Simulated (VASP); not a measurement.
**Cl-terminated Ge(111): relaxation, ionisation energy and affinity**

Aim: ionisation energy and electron affinity of Cl-terminated Ge(111), from a slab and a bulk run lined up through core potentials.

Program: VASP 6.6.1. Level of theory: PBEsol; plane waves and PAW (Ge), in the first sound run; inputs show where later runs differ. Results are calculated unless marked as measured.

Experimental background.

For Ge, diamond (bulk germanium, literature value), “Evidence for spin-to-charge conversion by Rashba coupling in metallic states at the Fe/Ge(111) interface” (2016, pmc:5171917) quotes earlier work: lattice constant a (cubic lattice constant, quoted experimental value) 5.657 Å [quoted experimental value, passing remark in the paper's theory part; no source or …].

## 1. Set-up

The structure is cubic, space group Fd-3m (No. 227). The conventional cell has a = 5.660 Å, b = 5.660 Å, c = 5.660 Å, α = 90.00°, β = 90.00°, γ = 90.00°. Nearest to Ge lie 4 Ge at 2.45 Å.

As a file:

```cif
data_structure
_symmetry_space_group_name_H-M 'Fd-3m:1'
_symmetry_Int_Tables_number 227
_cell_length_a 5.6600
_cell_length_b 5.6600
_cell_length_c 5.6600
_cell_angle_alpha 90.000
_cell_angle_beta 90.000
_cell_angle_gamma 90.000
_cell_volume 181.32
loop_
_atom_site_label
_atom_site_type_symbol
_atom_site_symmetry_multiplicity
_atom_site_Wyckoff_symbol
_atom_site_fract_x
_atom_site_fract_y
_atom_site_fract_z
_atom_site_occupancy
Ge1 Ge 8 b 0.00000 0.00000 0.50000 1
```

## 2. Relaxing the bulk crystal

First cell and atoms are relaxed at a raised cutoff, so that later runs start from this functional's own cell.

The input, INCAR:

```
SYSTEM = Ge
PREC = Accurate
ENCUT = 350
EDIFF = 1E-06
NELM = 120
ISMEAR = 0
SIGMA = 0.03
LREAL = .FALSE.
ALGO = Normal
GGA = PS
NBANDS = 10
LORBIT = 11
LWAVE = .FALSE.
LCHARG = .FALSE.
KPAR = 4
LASPH = .TRUE.
IBRION = 2
NSW = 40
ISIF = 3
EDIFFG = -0.02
POTIM = 0.4
```

The input, POSCAR:

```
Ge
1.0
    0.0000000000      2.8300000000      2.8300000000
    2.8300000000      0.0000000000      2.8300000000
    2.8300000000      2.8300000000      0.0000000000
Ge
2
Direct
    0.0000000000      0.0000000000      0.0000000000
    0.2500000000      0.2500000000      0.2500000000
```

The input, KPOINTS:

```
Automatic mesh
0
Gamma
6 6 6
0 0 0
```

Potentials, in the order of the species: Ge (PBE family, release 64).

On the command line:

```sh
$ mpirun -np 4 vasp_std
```

What it wrote:

```text
[banner, memory and clock lines left out]
running    4 mpi-ranks, on    1 nodes
 distrk:  each k-point on    1 cores,    4 groups
 distr:  one band on    1 cores,    1 groups

 POSCAR found type information on POSCAR Ge
 POSCAR found :  1 types and       2 ions
|                                                                             |
|               ----> ADVICE to this user running VASP <----                  |
|                                                                             |
|     You enforced a specific xc type in the INCAR file but a different       |
|     [... a line on the potential file left out ...]
|     I HOPE YOU KNOW WHAT YOU ARE DOING!                                     |
|                                                                             |

 LDA part: xc-table for (Slater+PW92), standard interpolation
 POSCAR, INCAR and KPOINTS ok, starting setup
 FFT: planning ... GRIDC
 FFT: planning ... GRID_SOFT
 FFT: planning ... GRID
 WAVECAR not read
 entering main loop
       N       E                     dE             d eps       ncg     rms          rms(c)
DAV:   1     0.901699993848E+01    0.90170E+01   -0.28447E+03   320   0.500E+02
DAV:   2    -0.929162312455E+01   -0.18309E+02   -0.17320E+02   438   0.773E+01
DAV:   3    -0.987480778964E+01   -0.58318E+00   -0.58197E+00   390   0.133E+01
DAV:   4    -0.987654946310E+01   -0.17417E-02   -0.17416E-02   378   0.829E-01
DAV:   5    -0.987655223850E+01   -0.27754E-05   -0.27752E-05   398   0.345E-02    0.314E+00
DAV:   6    -0.978944056428E+01    0.87112E-01   -0.35450E-02   348   0.894E-01    0.190E+00
DAV:   7    -0.974371268081E+01    0.45728E-01   -0.74623E-02   338   0.136E+00    0.120E-01
DAV:   8    -0.974425557649E+01   -0.54290E-03   -0.16493E-03   342   0.212E-01    0.296E-02
DAV:   9    -0.974433072503E+01   -0.75149E-04   -0.61908E-05   400   0.521E-02    0.190E-02
DAV:  10    -0.974433109765E+01   -0.37262E-06   -0.83144E-06   356   0.172E-02
   1 F= -.97443311E+01 E0= -.97442171E+01  d E =-.974433E+01
 curvature:   0.00 expect dE= 0.000E+00 dE for cont linesearch  0.000E+00
 trial: gam= 0.00000 g(F)=  0.575E-47 g(S)=  0.104E-01 ort = 0.000E+00 (trialstep = 0.100E+01)
 search vector abs. value=  0.104E-01
 bond charge predicted
       N       E                     dE             d eps       ncg     rms          rms(c)
DAV:   1    -0.975441039386E+01   -0.10080E-01   -0.14911E-01   336   0.175E+00    0.297E-01
DAV:   2    -0.975115976274E+01    0.32506E-02   -0.26674E-03   330   0.327E-01    0.166E-01
DAV:   3    -0.974951904890E+01    0.16407E-02   -0.33395E-03   334   0.255E-01    0.393E-02
DAV:   4    -0.974952180456E+01   -0.27557E-05   -0.31025E-05   344   0.367E-02    0.206E-02
DAV:   5    -0.974952201329E+01   -0.20873E-06   -0.24779E-06   362   0.969E-03
   2 F= -.97495220E+01 E0= -.97493883E+01  d E =-.519092E-02
 trial-energy change:   -0.005191  1 .order   -0.004863   -0.010391    0.000666
 step:   0.9485(harm=  0.9398)  dis= 0.00000  next Energy=    -9.749539 (dE=-0.521E-02)
 reached required accuracy - stopping structural energy minimisation
```

It took 2.4 s on 4 MPI ranks of Intel Xeon 6975P-C (Granite Rapids), shared host; peak memory 0.49 GiB.

Lines that name or quote the potential files are left out of all logs, and their timing lines are given in words.

From OUTCAR (step 2):

```text
ion  position               nearest neighbor table
   1  0.000  0.000  0.000-   2 2.45   2 2.45   2 2.45   2 2.45
   2  0.250  0.250  0.250-   1 2.45   1 2.45   1 2.45   1 2.45

  LATTYP: Found a face centered cubic cell.
 ALAT       =     5.6600000000

 Subroutine GETGRP returns: Found 48 space group operations
 (whereof 24 operations were pure point group operations)

The static configuration has the point symmetry T_d .
 The point group associated with its full space group is O_h .

 Found     16 irreducible k-points:

   k-points           NKPTS =     16   k-points in BZ     NKDIM =     16   number of bands    NBANDS=     10

   dimension x,y,z NGX =    24 NGY =   24 NGZ =   24
   dimension x,y,z NGXF=    48 NGYF=   48 NGZF=   48

   ENCUT  =  350.0 eV  25.72 Ry    5.07 a.u.   6.11  6.11  6.11*2*pi/ulx,y,z

   NELECT =       8.0000    total number of electrons

 k-points in reciprocal lattice and weights: Automatic mesh
   0.00000000  0.00000000  0.00000000       0.005
   0.16666667  0.00000000  0.00000000       0.037
   0.33333333  0.00000000  0.00000000       0.037
   0.50000000  0.00000000  0.00000000       0.019
   0.16666667  0.16666667  0.00000000       0.028
   0.33333333  0.16666667  0.00000000       0.111
   0.50000000  0.16666667  0.00000000       0.111
  -0.33333333  0.16666667  0.00000000       0.111
  -0.16666667  0.16666667  0.00000000       0.056
[...]
-0.33333333  0.33333333  0.16666667       0.111
  -0.33333333  0.50000000  0.16666667       0.056

 average (electrostatic) potential at core
       1 -33.0516       2 -33.0516

 E-fermi :   3.4439

 k-point     1 :       0.0000    0.0000    0.0000
  band No.  band energies     occupation
      1      -9.1711      2.00000
      2       3.2344      2.00000
      3       3.4367      1.26722
      4       3.4367      1.26722
      5       3.4367      1.26721
      6       5.9390      0.00000
      7       5.9390      0.00000
      8       5.9390      0.00000
      9       9.5817      0.00000
     10      12.6353      0.00000

 k-point     2 :       0.1667    0.0000    0.0000
  band No.  band energies     occupation
      1      -8.8430      2.00000
      2       0.2416      2.00000
      3       2.9248      2.00000
      4       2.9248      2.00000
      5       4.2589      0.00000
      6       6.6148      0.00000
      7       6.6148      0.00000
      8       7.4411      0.00000
      9      10.9920      0.00000
    ...

 k-point     3 :       0.3333    0.0000    0.0000
  band No.  band energies     occupation
      1      -7.9352      2.00000
      2      -2.6126      2.00000
      3       2.2926      2.00000
      4       2.2926      2.00000
      5       3.7122      0.00000
      6       7.1345      0.00000
      7       7.1345      0.00000
      8      10.2521      0.00000
      9      11.0255      0.00000
    ...

  Total       -0.0271426     -0.0271426     -0.0271426     -0.0000000     -0.0000000      0.0000000
  in kB       -0.9361895     -0.9361895     -0.9361895     -0.0000000     -0.0000000      0.0000000
  external PRESSURE =      -0.9361895 kB  Pullay stress =       0.0000000 kB

  energy-cutoff  :      350.00
  volume of cell :       46.45
      direct lattice vectors                 reciprocal lattice vectors
     0.000000000  2.853136742  2.853136742    -0.175245719  0.175245719  0.175245719
     2.853136742  0.000000000  2.853136742     0.175245719 -0.175245719  0.175245719
     2.853136742  2.853136742 -0.000000000     0.175245719  0.175245719 -0.175245719

 POSITION                                       TOTAL-FORCE (eV/Angst)
 -----------------------------------------------------------------------------------
      0.00000      2.85314      2.85314        -0.000000     -0.000000     -0.000000
      1.42657      1.42657      1.42657         0.000000      0.000000      0.000000
 -----------------------------------------------------------------------------------
    total drift:                               -0.000000     -0.000000      0.000000

  FREE ENERGIE OF THE ION-ELECTRON SYSTEM (eV)
  ---------------------------------------------------
  free  energy   TOTEN  =        -9.7495220133 eV

  energy  without entropy=       -9.7492546454  energy(sigma->0) =       -9.74938833

 reached required accuracy - stopping structural energy minimisation

 total charge
# of ion       s       p       d       tot
------------------------------------------
    1        1.134   1.240   0.058   2.432
    2        1.134   1.240   0.058   2.432
--------------------------------------------------
tot          2.268   2.480   0.115   4.863

[... 3 further parts left out ...]
```

CONTCAR:

```
Ge
   1.00000000000000
     0.0000000000000000    2.8531367420018601    2.8531367420018601
     2.8531367420018601    0.0000000000000000    2.8531367420018601
     2.8531367420018601    2.8531367420018601   -0.0000000000000000
  Ge
     2
Direct
     1.0000000000000000    0.0000000000000000    0.0000000000000000
     0.2500000000000000    0.2500000000000000    0.2500000000000000
```

The PAW data sets were made with PBE, which is usual practice but a small mismatch for other functionals. The data set Ge keeps the semicore shell frozen, which is cheaper and a little less accurate. The run keeps the 48 symmetry operations of its start, so it cannot find a distortion of lower symmetry.

Step by step:

```tsv
step	energy less that of the first step (eV)	largest force (eV/Å)	pressure (GPa)	volume (Å³)
1	0.0000	0.0000	1.50	45.33
2	-0.0052	0.0000	-0.09	46.45
```

```tsv
conventional cell, symmetrised	before	after	change
a (Å)	5.660	5.706	+0.8 %
b (Å)	5.660	5.706	+0.8 %
c (Å)	5.660	5.706	+0.8 %
volume (Å³/atom)	22.67	23.23	+2.5 %
```

The relaxed structure:

```xyz
2
Lattice="0.0000 2.8531 2.8531 2.8531 0.0000 2.8531 2.8531 2.8531 0.0000" Properties=species:S:1:pos:R:3 pbc="T T T"
Ge    0.0000    0.0000    0.0000
Ge    1.4266    1.4266    1.4266
```

Numbers from this step:

```yaml
electronic_cycles: 15
electrons: 8
free_energy_toten: -9.750 eV
energy_at_zero_smearing: -9.749 eV
fermi_energy: 3.444 eV
```

The run ended after 2 ionic steps, 0.005 eV below its first step, once forces and stress met EDIFFG = -0.02.

## 3. Band edges of the bulk

A static bulk run at the slab's cutoff gives the band edges and the core potentials that tie them to the slab.

The input, INCAR:

```
SYSTEM = Ge
PREC = Normal
ENCUT = 320
EDIFF = 1E-06
NELM = 120
ISMEAR = 0
SIGMA = 0.03
LREAL = .FALSE.
ALGO = Normal
GGA = PS
NBANDS = 10
LORBIT = 11
LWAVE = .FALSE.
LCHARG = .FALSE.
KPAR = 4
LASPH = .TRUE.
```

The input, POSCAR:

```
Ge
1.0
    0.0000000000      2.8531367420      2.8531367420
    2.8531367420      0.0000000000      2.8531367420
    2.8531367420      2.8531367420      0.0000000000
Ge
2
Direct
    0.0000000000      0.0000000000      0.0000000000
    0.2500000000      0.2500000000      0.2500000000
```

The input, KPOINTS:

```
Automatic mesh
0
Gamma
13 13 13
0 0 0
```

On the command line:

```sh
$ mpirun -np 4 vasp_std
```

What it wrote:

```text
[banner, memory and clock lines left out]
running    4 mpi-ranks, on    1 nodes
 distrk:  each k-point on    1 cores,    4 groups
 distr:  one band on    1 cores,    1 groups

 POSCAR found type information on POSCAR Ge
 POSCAR found :  1 types and       2 ions
 [... a notice as in an earlier step ...]

 LDA part: xc-table for (Slater+PW92), standard interpolation
 POSCAR, INCAR and KPOINTS ok, starting setup
 FFT: planning ... GRIDC
 FFT: planning ... GRID_SOFT
 FFT: planning ... GRID
 WAVECAR not read
 entering main loop
       N       E                     dE             d eps       ncg     rms          rms(c)
DAV:   1     0.693868972706E+01    0.69387E+01   -0.25133E+03  1680   0.449E+02
DAV:   2    -0.947736190507E+01   -0.16416E+02   -0.15837E+02  2334   0.729E+01
DAV:   3    -0.991235299459E+01   -0.43499E+00   -0.43436E+00  2094   0.120E+01
DAV:   4    -0.991343968645E+01   -0.10867E-02   -0.10866E-02  2026   0.672E-01
DAV:   5    -0.991344141435E+01   -0.17279E-05   -0.17278E-05  1962   0.263E-02    0.301E+00
DAV:   6    -0.983614893642E+01    0.77292E-01   -0.30593E-02  1834   0.829E-01    0.182E+00
DAV:   7    -0.979491339599E+01    0.41236E-01   -0.65716E-02  1806   0.127E+00    0.111E-01
DAV:   8    -0.979541160228E+01   -0.49821E-03   -0.15170E-03  1834   0.201E-01    0.250E-02
DAV:   9    -0.979546623869E+01   -0.54636E-04   -0.45005E-05  2108   0.447E-02    0.172E-02
DAV:  10    -0.979546758113E+01   -0.13424E-05   -0.85547E-06  1880   0.174E-02    0.603E-03
DAV:  11    -0.979546771316E+01   -0.13203E-06   -0.62605E-07  1632   0.382E-03
   1 F= -.97954677E+01 E0= -.97954560E+01  d E =-.234791E-04
```

Elapsed: 2.2 s, on 4 MPI ranks; peak memory 0.45 GiB; 6.5 s of CPU time.

From OUTCAR (step 3):

```text
  LATTYP: Found a face centered cubic cell.
 ALAT       =     5.7062734840

 Found     84 irreducible k-points:

   k-points           NKPTS =     84   k-points in BZ     NKDIM =     84   number of bands    NBANDS=     10

   dimension x,y,z NGX =    18 NGY =   18 NGZ =   18
   dimension x,y,z NGXF=    36 NGYF=   36 NGZF=   36

   ENCUT  =  320.0 eV  23.52 Ry    4.85 a.u.   5.89  5.89  5.89*2*pi/ulx,y,z

   NELECT =       8.0000    total number of electrons

 E-fermi :   3.4336

 k-point     1 :       0.0000    0.0000    0.0000
  band No.  band energies     occupation
      1      -9.1812      2.00000
      2       3.2221      2.00000
      3       3.4252      1.30827
      4       3.4252      1.30827
      5       3.4252      1.30825
      6       5.9322      0.00000
      7       5.9322      0.00000
      8       5.9322      0.00000
      9       9.5727      0.00000
     10      12.6297      0.00000

 k-point     2 :       0.0769    0.0000    0.0000
  band No.  band energies     occupation
      1      -9.1106      2.00000
      2       1.9413      2.00000
      3       3.2839      2.00000
      4       3.2839      2.00000
      5       4.2174      0.00000
      6       6.1203      0.00000
      7       6.1203      0.00000
      8       6.2325      0.00000
      9       9.9685      0.00000
    ...

  Total       -0.0555921     -0.0555921     -0.0555921      0.0000000      0.0000000     -0.0000000
  in kB       -1.9174592     -1.9174592     -1.9174592      0.0000000      0.0000000     -0.0000000
  external PRESSURE =      -1.9174592 kB  Pullay stress =       0.0000000 kB

  energy-cutoff  :      320.00
  volume of cell :       46.45
      direct lattice vectors                 reciprocal lattice vectors
     0.000000000  2.853136742  2.853136742    -0.175245719  0.175245719  0.175245719
     2.853136742  0.000000000  2.853136742     0.175245719 -0.175245719  0.175245719
     2.853136742  2.853136742  0.000000000     0.175245719  0.175245719 -0.175245719

 POSITION                                       TOTAL-FORCE (eV/Angst)
 -----------------------------------------------------------------------------------
      0.00000      0.00000      0.00000         0.000000      0.000000      0.000000
      1.42657      1.42657      1.42657        -0.000000     -0.000000     -0.000000
 -----------------------------------------------------------------------------------
    total drift:                               -0.000000     -0.000000     -0.000000

  FREE ENERGIE OF THE ION-ELECTRON SYSTEM (eV)
  ---------------------------------------------------
  free  energy   TOTEN  =        -9.7954677132 eV

  energy  without entropy=       -9.7954442341  energy(sigma->0) =       -9.79545597

 total charge
# of ion       s       p       d       tot
------------------------------------------
    1        1.138   1.233   0.058   2.429
    2        1.138   1.233   0.058   2.429
--------------------------------------------------
tot          2.276   2.467   0.116   4.859

[... 2 parts as in an earlier step ...]

[... 7 further parts left out ...]
```

This step gave:

* electronic cycles: 11
* free energy (TOTEN): -9.795 eV
* Fermi energy: 3.434 eV
* metallic: yes

The run ends at a pressure of -0.19 GPa.

(Continued in part 2 of 3.)

[Lines on the potential files, build, host, timing and source positions are cut from VASP's logs without a mark.]

[Logs are printed without paths, hosts, clocks, repeated set-up lines and the standing remarks that a program may print on its own settings, such as how far it seeks lower states.]

[Hosts, paths, dates, database ids (printed as entryN), source tags and the programs' standing remarks are cut or masked in the printed files.]

[Runs that stopped without an error message from VASP are left out.]

[In band tables of VASP the shares of atoms and orbitals are scaled to a sum of 1 inside the atoms' spheres.]
